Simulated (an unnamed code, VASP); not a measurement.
# Cross-check of TiSb2 between VASP and the unnamed code, part 2 of 2

Wanted: the spread between two codes on one cell, functional and k mesh.

VASP 6.6.1 and the unnamed code.

So far. Step 2 (unnamed code: single point, PBEsol): The run ends at a pressure of -1.86 GPa, with forces up to 0.16 eV/Å. Step 3 (VASP: single point, PBEsol): The run ends at a pressure of -1.88 GPa, with forces up to 0.18 eV/Å.

### 5. VASP: zone-centre phonons, LDA

Level of this step: LDA; plane waves and PAW (Sb, Ti_sv) (VASP).

Second derivatives magnify differences that forces hide, and they need a tight electronic threshold.

The input, INCAR:

```
SYSTEM = TiSb2
PREC = Accurate
ENCUT = 450
EDIFF = 1E-08
NELM = 100
ISMEAR = 1
SIGMA = 0.15
LREAL = .FALSE.
ALGO = Normal
GGA = CA
NBANDS = 28
LORBIT = 11
LWAVE = .FALSE.
LCHARG = .FALSE.
KPAR = 4
IBRION = 8
ISIF = 2
```

The input, POSCAR:

```
TiSb2
1.0
   -3.3264000000      3.3264000000      2.9035500000
    3.3264000000     -3.3264000000      2.9035500000
    3.3264000000      3.3264000000     -2.9035500000
Sb Ti
4 2
Direct
    0.8467779613      0.6532220387      0.5000000000
    0.3467779613      0.8467779613      0.1935559226
    0.1532220387      0.3467779613      0.5000000000
    0.6532220387      0.1532220387      0.8064440774
    0.7500000000      0.7500000000      0.0000000000
    0.2500000000      0.2500000000      0.0000000000
```

The input, KPOINTS:

```
Automatic mesh
0
Gamma
8 8 8
0 0 0
```

PAW data sets: Sb and Ti_sv (LDA family, release 64).

Launch:

```console
> mpirun -np 4 vasp_std
```

Numbers of over 12 decimals in the logs are rounded to 6 here.

The program printed:

```text
[banner, memory and clock lines left out]
running    4 mpi-ranks, on    1 nodes
[...]
LDA part: xc-table for (Slater(with rela. corr.)+CA(PZ))
 , standard interpolation
 POSCAR, INCAR and KPOINTS ok, starting setup
[...]
entering main loop
       N       E                     dE             d eps       ncg     rms          rms(c)
DAV:   1     0.410265520889E+03    0.41027E+03   -0.17910E+04  3320   0.136E+03
DAV:   2     0.100643019675E+02   -0.40020E+03   -0.39123E+03  3564   0.400E+02
DAV:   3    -0.370623757849E+02   -0.47127E+02   -0.46249E+02  5448   0.122E+02
DAV:   4    -0.415140854888E+02   -0.44517E+01   -0.44253E+01  5240   0.322E+01
[...]
DAV:  14    -0.391959266038E+02   -0.67116E-08   -0.47293E-07  5268   0.409E-03    0.168E-03
DAV:  15    -0.391959265889E+02    0.14945E-07   -0.46876E-08  3696   0.119E-03    0.565E-04
DAV:  16    -0.391959265875E+02    0.13720E-08   -0.17997E-08  3088   0.758E-04
   1 F= -.39195927E+02 E0= -.39196913E+02  d E =0.295996E-02
[...]
RMM:  22    -0.724747479555E+00   -0.39338E-07   -0.13347E-06 22412   0.128E-03    0.384E-05
RMM:  23    -0.724747486102E+00   -0.65473E-08   -0.12284E-06 22361   0.120E-03    0.444E-05
RMM:  24    -0.724747562080E+00   -0.75978E-07   -0.10131E-06 21737   0.113E-03    0.395E-05
 first order change of Fermi-energy  -0.38036E-03
 force on displaced ion       5 direction 1 :  -8.952  -0.000   0.000
 Linear response progress:
  Degree of freedom:   4/  4
       N       E                     dE             d eps       ncg     rms          rms(c)
RMM:   1    -0.663793181857E+00   -0.66379E+00    0.21448E+01  4431   0.113E+02
RMM:   2    -0.611650567643E+00    0.52143E-01   -0.51626E-01  7718   0.464E+00    0.187E-01
RMM:   3    -0.611003470910E+00    0.64710E-03   -0.29267E-02  8604   0.112E+00    0.858E-02
RMM:   4    -0.612545746800E+00   -0.15423E-02   -0.17187E-02 10764   0.485E-01    0.372E-02
[...]
RMM:  23    -0.613975679916E+00   -0.49472E-07   -0.15128E-06 11039   0.105E-03    0.529E-05
RMM:  24    -0.613975669046E+00    0.10870E-07   -0.12088E-06 11164   0.996E-04    0.469E-05
RMM:  25    -0.613975747165E+00   -0.78119E-07   -0.11729E-06 11614   0.950E-04    0.541E-05
 first order change of Fermi-energy   0.18485E-03
 force on displaced ion       5 direction 3 :  -0.000   0.000  -7.823
 Linear response finished
```

OUTCAR, selected parts (step 5):

```text
[... 1 further part left out ...]
```

### 6. The unnamed code: zone-centre phonons, LDA

The same cell, functional (in two slightly different forms), mesh and smearing now go to the unnamed code, which takes its cutoff from its data sets.

The input, input.yaml:

```yaml
crystal:
  lattice:
    - [-3.3264, 3.3264, 2.90355]
    - [3.3264, -3.3264, 2.90355]
    - [3.3264, 3.3264, -2.90355]
  atoms:
    - { symbol: Sb, position: [0.8467779613, 0.6532220387, 0.5] }
    - { symbol: Sb, position: [0.3467779613, 0.8467779613, 0.1935559226] }
    - { symbol: Sb, position: [0.1532220387, 0.3467779613, 0.5] }
    - { symbol: Sb, position: [0.6532220387, 0.1532220387, 0.8064440774] }
    - { symbol: Ti, position: [0.75, 0.75, 0.0] }
    - { symbol: Ti, position: [0.25, 0.25, 0.0] }
hamiltonian:
  xc: lda
  pseudopotentials: { kind: paw }
kpoints:
  mp_grid: { grid: [8, 8, 8] }
scf:
  occupations: { method: methfessel_paxton, width: 0.15 }
phonons:
  method: dfpt
  qpoints: [[0, 0, 0]]
```

Launch:

```console
> dft run input.yaml --threads 4 --pin off --max-ram 9216MiB --backend cpu --events-out ev --progress --plain --runs-dir out
```

The program printed:

```text
[...]
Crystal: 6 atoms, lattice volume = 128.510 Å³
Basis set: ecut = 420 eV, 2513 PW (Γ), exchange–correlation on 80×80×80 points (8 copies of the dense FFT grid, shifted against one another)
Bands: 51, of which v1, the nominal top of the filled ones, is band 42 counted from 1 (41 counted from 0)
Symmetry: 16 space group operations
k-points: 260 of 512 (irreducible under 1 space group operation, time reversal used)
[...]
non-analytic LO–TO correction: not included (Born effective charges unavailable; polar crystals: no LO–TO splitting at Γ)
--- Phonons (arbitrary-q DFPT): 1 explicit q-point ---
  q = [0, 0, 0] (of the zone-centre solve; hermiticity 5.10e-6, symmetrization 3.37e-7): -0.00 -0.00 0.00 82.98 82.98 94.88 105.85 105.85 123.75 133.32 164.83 168.25 169.90 226.02 226.02 249.90 249.90 265.29
  sum rule: each row above includes the acoustic sum rule's correction from the zone centre's row sums; it moved no ω² by more than (0.45 cm⁻¹)²
[key lines of the parts left out:]
SCF converged after 9 iterations
Free energy (F): -30246.700195 eV
Fermi energy:    13.415100 eV
```

It took 7.7 min on 4 threads of Arm Neoverse N1, shared host; peak memory 5.3 GiB; 30 min of CPU time.

### 7. Side by side

What differs besides the data sets and the points named for the pairs above, as far as they apply: the two LDA forms differ slightly; the cutoff is 420 eV in the unnamed code and 450 eV in VASP; the unnamed code makes its cores anew for this functional, VASP keeps those of its LDA data sets. Total energies have different zeros and are not compared.

The two programs side by side:

| quantity | unnamed code | VASP | difference |
| --- | --- | --- | --- |
| mode 4 to 5 (cm⁻¹) | 83.0 | 83.6 | -0.72 % |
| mode 6 (cm⁻¹) | 94.9 | 95.5 | -0.68 % |
| mode 7 to 8 (cm⁻¹) | 105.8 | 106.5 | -0.62 % |
| mode 9 (cm⁻¹) | 123.8 | 124.1 | -0.25 % |
| mode 10 (cm⁻¹) | 133.3 | 133.5 | -0.11 % |
| mode 11 (cm⁻¹) | 164.8 | 167.5 | -1.61 % |
| mode 12 (cm⁻¹) | 168.2 | 168.8 | -0.33 % |
| mode 13 (cm⁻¹) | 169.9 | 172.9 | -1.74 % |
| mode 14 to 15 (cm⁻¹) | 226.0 | 227.0 | -0.42 % |
| mode 16 to 17 (cm⁻¹) | 249.9 | 250.8 | -0.37 % |
| mode 18 (cm⁻¹) | 265.3 | 266.5 | -0.44 % |

### 8. Outcome

```yaml
r_m_s_force_difference_single_point_pbesol: 10 meV/Å
difference_in_mode_13_zone_centre_phonons_lda: -1.7 %
```

The r.m.s. force difference is 10 meV/Å (single point, PBEsol), within the 12 meV/Å picked in this series as the mark of a large difference. How closely two codes agree says nothing of how well the functional describes the real material.

[Lines on the potential files, build, host, timing and source positions are cut from VASP's logs without a mark.]

[Logs are printed without paths, hosts, clocks, repeated set-up lines and the standing remarks that a program may print on its own settings, such as how far it seeks lower states.]

[Hosts, paths, dates, database ids (printed as entryN), source tags and the programs' standing remarks are cut or masked in the printed files.]
